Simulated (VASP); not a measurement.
# Si16CO in VASP: single point with PBE+D3(BJ)

Aim: the single point of Si16CO with PBE+D3(BJ).

All numbers are computed with VASP 6.6.1; they aren't measurements. Logs are shortened: lines on timing, memory, paths and dates and some standing lists are left out, and cuts for length are marked.

### 1 The cell of the first run

The cell holds a slab with vacuum, 18 atoms: a = 7.631 Å, b = 6.313 Å, c = 23.082 Å, α = 90.00°, β = 90.00°, γ = 90.00°.

### 2 Single point, PBE+D3(BJ)

The input, INCAR:

```
  ALGO = Normal
  DIPOL = 0.5 0.5 0.298
  EDIFF = 1E-6
  ENCUT = 520
  GGA = PE
  GGA_COMPAT = False
  IDIPOL = 3
  ISIF = 2
  ISMEAR = 0
  IVDW = 12
  LASPH = True
  LCHARG = True
  LDIPOL = True
  LELF = True
  LREAL = False
  LVACPOTAV = True
  LVHAR = True
  LWAVE = False
  NBANDS = 52
  NELM = 120
  NELMDL = -8
  PREC = Accurate
  SIGMA = 0.05
```

The input, KPOINTS:

```
k-points
0
Gamma
  4 4 1
```

The input, POSCAR:

```
Si16CO
1.0
    7.6310340394      0.0000000000      0.0000000000
    0.0000000000      6.3129357895      0.0000000000
    0.0000000000      0.0000000000     23.0818711397
Si O C
16 1 1
Direct
    0.0000000000      0.9369021388      0.1732961759
    0.5000000000      0.9369021388      0.1732961759
    0.0000000000      0.5630978612      0.1732961759
    0.5000000000      0.5630978612      0.1732961759
    0.2500000000      0.4369021388      0.2210152226
    0.7500000000      0.4369021388      0.2210152226
    0.2500000000      0.0630978612      0.2210152226
    0.7500000000      0.0630978612      0.2210152226
    0.2500000000      0.9332664454      0.3170352467
    0.7500000000      0.9332664454      0.3170352467
    0.2500000000      0.5667335546      0.3170352467
    0.7500000000      0.5667335546      0.3170352467
    0.0000000000      0.4266292815      0.3566379472
    0.5000000000      0.4266292815      0.3566379472
    0.0000000000      0.0733707185      0.3566379472
    0.5000000000      0.0733707185      0.3566379472
    0.1250000000      1.1766292815      0.5169369098
    0.1250000000      1.1766292815      0.5667595604
```

Potentials or basis: VASP PAW PBE potentials, release 64 (Si, O, C).

Started as:

```console
$ cat potpaw_PBE.64/Si/POTCAR potpaw_PBE.64/O/POTCAR potpaw_PBE.64/C/POTCAR > POTCAR
$ mpirun -np 1 vasp_std > vasp.out
```

OUTCAR:

```text
EDIFF = 1E-6
   ENCUT = 520
   GGA = PE
   ISIF = 2
   ISMEAR = 0
   IVDW = 12
   LASPH = True
   LREAL = False
   NELM = 120
   NELMDL = -8
   PREC = Accurate
 IVDW          = 12

 ion  position               nearest neighbor table
   1  0.000  0.937  0.173-   7 2.34   8 2.34   3 2.36
   2  0.500  0.937  0.173-   7 2.34   8 2.34   4 2.36
   3  0.000  0.563  0.173-   5 2.34   6 2.34   1 2.36
   4  0.500  0.563  0.173-   5 2.34   6 2.34   2 2.36
   5  0.250  0.437  0.221-   3 2.34   4 2.34   7 2.36  11 2.36
   6  0.750  0.437  0.221-   3 2.34   4 2.34   8 2.36  12 2.36
   7  0.250  0.063  0.221-   1 2.34   2 2.34   5 2.36   9 2.36
   8  0.750  0.063  0.221-   1 2.34   2 2.34   6 2.36  10 2.36
   9  0.250  0.933  0.317-  15 2.29  16 2.29  11 2.31   7 2.36
  10  0.750  0.933  0.317-  15 2.29  16 2.29  12 2.31   8 2.36
  11  0.250  0.567  0.317-  13 2.29  14 2.29   9 2.31   5 2.36
  12  0.750  0.567  0.317-  13 2.29  14 2.29  10 2.31   6 2.36
  13  0.000  0.427  0.357-  15 2.23  12 2.29  11 2.29
  14  0.500  0.427  0.357-  16 2.23  12 2.29  11 2.29
  15  0.000  0.073  0.357-  13 2.23  10 2.29   9 2.29
  16  0.500  0.073  0.357-  14 2.23  10 2.29   9 2.29
  17  0.125  0.177  0.517-  18 1.15
  18  0.125  0.177  0.567-  17 1.15

  LATTYP: Found a simple orthorhombic cell.
 ALAT       =     6.3129357895
 B/A-ratio  =     1.2087932293
 C/A-ratio  =     3.6562816270

  Lattice vectors:

 A1 = (   0.0000000000,  -6.3129357895,   0.0000000000)
 A2 = (   7.6310340394,   0.0000000000,   0.0000000000)
 A3 = (   0.0000000000,   0.0000000000,  23.0818711397)

Analysis of symmetry for initial positions (statically):
=====================================================================
 Subroutine PRICEL returns:
 Original cell was already a primitive cell.

 Routine SETGRP: Setting up the symmetry group for a
 simple orthorhombic supercell.

 Subroutine GETGRP returns: Found  1 space group operations
 (whereof  1 operations were pure point group operations)
 out of a pool of  8 trial point group operations.

The static configuration has the point symmetry C_1 .

Analysis of symmetry for dynamics (positions and initial velocities):
=====================================================================
 Subroutine PRICEL returns:
 Original cell was already a primitive cell.

 Routine SETGRP: Setting up the symmetry group for a
 simple orthorhombic supercell.

 Subroutine GETGRP returns: Found  1 space group operations
 (whereof  1 operations were pure point group operations)
 out of a pool of  8 trial point group operations.

The dynamic configuration has the point symmetry C_1 .

 Subroutine INISYM returns: Found  1 space group operations
 (whereof  1 operations are pure point group operations),
 and found     1 'primitive' translations

----------------------------------------------------------------------------------------

                                     Primitive cell

  volume of cell :    1111.9513

  direct lattice vectors                    reciprocal lattice vectors
     7.631034039  0.000000000  0.000000000     0.131043840  0.000000000  0.000000000
     0.000000000  6.312935790  0.000000000     0.000000000  0.158404906  0.000000000
     0.000000000  0.000000000 23.081871140     0.000000000  0.000000000  0.043324044

  length of vectors
     7.631034039  6.312935790 23.081871140     0.131043840  0.158404906  0.043324044

  position of ions in fractional coordinates (direct lattice)
     0.000000000  0.936902139  0.173296176
     0.500000000  0.936902139  0.173296176
     0.000000000  0.563097861  0.173296176
     0.500000000  0.563097861  0.173296176
     0.250000000  0.436902139  0.221015223
     0.750000000  0.436902139  0.221015223
[... 10 lines left out ...]
     0.125000000  0.176629281  0.516936910
     0.125000000  0.176629281  0.566759560

  ion indices of the primitive-cell ions
   primitive index   ion index
                 1           1
                 2           2
                 3           3
                 4           4
                 5           5
                 6           6
[... 10 lines left out ...]
                17          17
                18          18

----------------------------------------------------------------------------------------

 KPOINTS: k-points

Automatic generation of k-mesh.
 Grid dimensions read from file:
 generate k-points for:    4    4    1

 Generating k-lattice:

  Cartesian coordinates                     Fractional coordinates (reciprocal lattice)
     0.032760960  0.000000000  0.000000000     0.250000000  0.000000000  0.000000000
     0.000000000  0.039601226  0.000000000     0.000000000  0.250000000  0.000000000
     0.000000000  0.000000000  0.043324044     0.000000000  0.000000000  1.000000000

  Length of vectors
     0.032760960  0.039601226  0.043324044

  Shift w.r.t. Gamma in fractional coordinates (k-lattice)
     0.000000000  0.000000000  0.000000000

 Subroutine IBZKPT returns following result:
 ===========================================

 Found     10 irreducible k-points:

 Following reciprocal coordinates:
            Coordinates               Weight
  0.000000  0.000000  0.000000      1.000000
  0.250000  0.000000  0.000000      2.000000
  0.500000  0.000000  0.000000      1.000000
  0.000000  0.250000  0.000000      2.000000
  0.250000  0.250000  0.000000      2.000000
 -0.250000  0.250000  0.000000      2.000000
  0.500000  0.250000  0.000000      2.000000
  0.000000  0.500000  0.000000      1.000000
  0.250000  0.500000  0.000000      2.000000
  0.500000  0.500000  0.000000      1.000000
   k-points           NKPTS =     10   k-points in BZ     NKDIM =     10   number of bands    NBANDS=     52
   number of dos      NEDOS =    301   number of ions     NIONS =     18
   total plane-waves  NPLWV = 518400
   dimension x,y,z NGX =    60 NGY =   48 NGZ =  180
   dimension x,y,z NGXF=   120 NGYF=   96 NGZF=  360
   ions per type =              16   1   1
   NGX,Y,Z   is equivalent  to a cutoff of  13.07, 12.64, 12.96 a.u.
   NGXF,Y,Z  is equivalent  to a cutoff of  26.14, 25.28, 25.93 a.u.
 SYSTEM =  unknown system
   PREC   = accura    normal or accurate (medium, high low for compatibility)
   ISTART =      0    job   : 0-new  1-cont  2-samecut
   ICHARG =      2    charge: 1-file 2-atom 10-const
   ISPIN  =      1    spin polarized calculation?
   LNONCOLLINEAR =      F non collinear calculations
   LSORBIT =      F    spin-orbit coupling
   LASPH  =      T    aspherical Exc in radial PAW
   ENCUT  =  520.0 eV  38.22 Ry    6.18 a.u.  14.19 11.74 42.92*2*pi/ulx,y,z
   NELM   =    120;   NELMIN=  2; NELMDL= -8     # of ELM steps
   EDIFF  = 0.1E-05   stopping-criterion for ELM
   LREAL  =      F    real-space projection
   EDIFFG = 0.1E-04   stopping-criterion for IOM
   NSW    =      0    number of steps for IOM
   IBRION =     -1    ionic relax: 0-MD 1-quasi-New 2-CG
   NFREE  =      0    steps in history (QN), initial steepest desc. (CG)
   ISIF   =      2    stress and relaxation
   ISYM   =      2    0-nonsym 1-usesym 2-fastsym
   POTIM  = 0.5000    time-step for ionic-motion
   TEBEG  =    0.0;   TEEND  =   0.0 temperature during run
   PSTRESS=    0.0 pullay stress
   NELECT =      74.0000    total number of electrons
   NUPDOWN=      -1.0000    fix difference up-down
   EMIN   =  10.00;   EMAX   =-10.00  energy-range for DOS
   EFERMI =   0.00;   METHOD = LEGACY
   ISMEAR =     0;   SIGMA  =   0.05  broadening in eV -4-tet -1-fermi 0-gaus
   EFERMI_NEDOS =   21; number of points for ismear=-14 and -15
   IALGO  =     38    algorithm
   IMIX   =      4    mixing-type and parameters
     AMIX     =   0.40;   BMIX     =  1.00
     AMIX_MAG =   1.60;   BMIX_MAG =  1.00
  volume/ion in A,a.u.               =      61.78       416.88
  Fermi-wavevector in a.u.,A,eV,Ry     =   0.663422  1.253687  5.988323  0.440129
  Thomas-Fermi vector in A             =   1.736797
   LORBIT       =      0    0 simple, 1 ext, 2 COOP (PROOUT), +10 PAW based schemes
   GGA     = PE    functional components
   LHFCALC =     F    Hartree Fock is set to
   AEXX    =    0.0000 exact exchange contribution
   IVDW    =    12    specifies the selected vdW correction
   LEPSILON=     F    determine dielectric tensor
   LRPA    =     F    only Hartree local field effects (RPA)
 non-spin polarized calculation
 Gauss-broadening in eV      SIGMA  =   0.05
  energy-cutoff  :      520.00
  volume of cell :     1111.95
 maximum number of plane-waves:     29992
 NGX is ok and might be reduce to    60
   NGX = 29   NGY = 23   NGZ = 85

 dipolmoment           0.000000      0.000000      0.000001 electrons x Angstroem

 number of electron      74.0000003 magnetization

 dipolmoment           0.000000      0.000000     -0.014453 electrons x Angstroem

 Free energy of the ion-electron system (eV)
  ---------------------------------------------------
  ext. energy  EPLUGINS =         0.00000000
  ---------------------------------------------------
  free energy    TOTEN  =       -93.54939696 eV

  energy without entropy =      -93.54470231  energy(sigma->0) =      -93.54704964

 E-fermi :  -1.4950     XC(G=0):  -3.7251

 val. band max:       -1.5468942116   @ k =   0.0000   0.2500   0.0000
 cond. band min:      -1.4479325092   @ k =   0.2500   0.5000   0.0000
 fundamental gap:      0.0989617024
 Fermi energy:        -1.4950099461

 k-point     1 :       0.0000    0.0000    0.0000
  band No.  band energies     occupation
      1     -26.1288      2.00000
      2     -13.1522      2.00000
      3     -11.8373      2.00000
      4     -11.4604      2.00000
      5     -11.0449      2.00000
      6     -10.7855      2.00000
[... 41 lines left out ...]
     48       1.5505      0.00000
     49       1.5680      0.00000

 k-point     2 :       0.2500    0.0000    0.0000
  band No.  band energies     occupation
      1     -26.1288      2.00000
      2     -13.0151      2.00000
      3     -11.9857      2.00000
      4     -11.6980      2.00000
      5     -11.0444      2.00000
      6     -10.6453      2.00000
[... 41 lines left out ...]
     48       1.3241      0.00000
     49       1.4235      0.00000

 k-point     3 :       0.5000    0.0000    0.0000
  band No.  band energies     occupation
      1     -26.1288      2.00000
      2     -12.6124      2.00000
      3     -12.6121      2.00000
      4     -11.2898      2.00000
      5     -11.2863      2.00000
      6     -11.0401      2.00000
[... 41 lines left out ...]
     48       2.1142      0.00000
     49       2.1144      0.00000

 k-point     4 :       0.0000    0.2500    0.0000
  band No.  band energies     occupation
      1     -26.1288      2.00000
      2     -12.9497      2.00000
      3     -11.6429      2.00000
      4     -11.4538      2.00000
      5     -11.2751      2.00000
      6     -11.0439      2.00000
[... 249 lines left out ...]
     48       0.7685      0.00000
     49       0.8318      0.00000

 k-point     9 :       0.2500    0.5000    0.0000
  band No.  band energies     occupation
      1     -26.1288      2.00000
      2     -12.2552      2.00000
      3     -12.1862      2.00000
      4     -11.2267      2.00000
      5     -11.2244      2.00000
      6     -11.0539      2.00000
[... 41 lines left out ...]
     48       1.1828      0.00000
     49       1.2399      0.00000

 k-point    10 :       0.5000    0.5000    0.0000
  band No.  band energies     occupation
      1     -26.1289      2.00000
      2     -11.8536      2.00000
      3     -11.8528      2.00000
      4     -11.7994      2.00000
      5     -11.7991      2.00000
      6     -11.0457      2.00000
[... 41 lines left out ...]
     48       1.8651      0.00000
     49       1.8880      0.00000
 [bands above 49 left out]

------------------------ aborting loop because EDIFF is reached ----------------------------------------

 Edisp (eV)   -4.24435

 E8    (eV) :    -1.8315

  FORCE on cell =-STRESS in cart. coord.  units (eV):
  Direction    XX          YY          ZZ          XY          YZ          ZX
  --------------------------------------------------------------------------------------
  -------------------------------------------------------------------------------------
  Total       3.66867    -2.06199    -4.19987    -0.00241    -0.00760     0.04782
  in kB       5.28608    -2.97107    -6.05146    -0.00347    -0.01095     0.06890
  external pressure =       -1.25 kB  Pullay stress =        0.00 kB

 VOLUME and BASIS-vectors are now :
 -----------------------------------------------------------------------------
  energy-cutoff  :      520.00
  volume of cell :     1111.95
      direct lattice vectors                 reciprocal lattice vectors
     7.631034039  0.000000000  0.000000000     0.131043840  0.000000000  0.000000000
     0.000000000  6.312935790  0.000000000     0.000000000  0.158404906  0.000000000
     0.000000000  0.000000000 23.081871140     0.000000000  0.000000000  0.043324044

 POSITION                                       TOTAL-FORCE (eV/Angst)
 -----------------------------------------------------------------------------------
      0.00000      5.91460      4.00000        -0.000101     -0.775624      0.626640
      3.81552      5.91460      4.00000         0.000361     -0.774463      0.623886
      0.00000      3.55480      4.00000         0.000197      0.775376      0.627148
      3.81552      3.55480      4.00000        -0.000712      0.775414      0.628060
      1.90776      2.75814      5.10144         0.000816      0.013712     -0.590600
      5.72328      2.75814      5.10144        -0.001215      0.013664     -0.590677
[... 10 lines left out ...]
      0.95388      1.11505     11.93187         0.016886     -0.003236      0.726072
      0.95388      1.11505     13.08187        -0.003853      0.001313     -0.739070
 -----------------------------------------------------------------------------------
    total drift:                                0.000092     -0.000141     -0.001215

  FREE ENERGIE OF THE ION-ELECTRON SYSTEM (eV)
  ---------------------------------------------------
  free  energy   TOTEN  =       -97.7937501774 eV

  energy  without entropy=      -97.7890555241  energy(sigma->0) =      -97.79140285

 vacuum level on the upper side and lower side of the slab         3.181         3.235
```

Run time: 36 min. Hardware: 1 thread of Oxide Virtual Turin-like, shared host; peak memory 1.2 GiB.

Results:

```
Free energy                : -97.7938 eV
Largest force              : 0.998 eV/Å
Band gap on the k mesh     : zero (bands 37 and 38 overlap by 0.36 eV)
Dispersion energy per atom : -0.236 eV
```

Forces in eV/Å, atoms in the order of the input:
```
Si   0.000 -0.776  0.627
Si   0.000 -0.774  0.624
Si   0.000  0.775  0.627
Si  -0.001  0.775  0.628
Si   0.001  0.014 -0.591
Si  -0.001  0.014 -0.591
Si  -0.001 -0.013 -0.589
Si   0.000 -0.013 -0.590
Si  -0.002 -0.004  0.002
Si   0.002 -0.002 -0.003
Si  -0.003  0.001 -0.003
Si   0.004  0.000 -0.005
Si  -0.004 -0.060 -0.028
Si  -0.001 -0.068 -0.026
Si  -0.005  0.065 -0.046
Si  -0.002  0.067 -0.024
O    0.017 -0.003  0.726
C   -0.004  0.001 -0.739
```

Levels at points of the mesh, in eV from the Fermi level:
| k point | band 34 | band 35 | band 36 | band 37 | band 38 | band 39 | band 40 | band 41 |
| --- | --- | --- | --- | --- | --- | --- | --- | --- |
| (0.00, 0.00, 0.00) | -0.90 | -0.60 | -0.10 | -0.07 | 0.06 | 0.28 | 1.20 | 1.46 |
| (0.50, 0.00, 0.00) | -1.18 | -1.17 | -0.11 | -0.11 | 0.73 | 0.73 | 1.36 | 1.36 |
| (0.00, 0.50, 0.00) | -1.03 | -0.98 | -0.97 | -0.53 | 0.23 | 0.44 | 0.74 | 0.97 |
| (0.50, 0.50, 0.00) | -0.66 | -0.64 | -0.46 | -0.46 | 0.28 | 0.28 | 0.52 | 0.52 |

The gap in the log of VASP goes by the Fermi energy; the results here count the filled bands.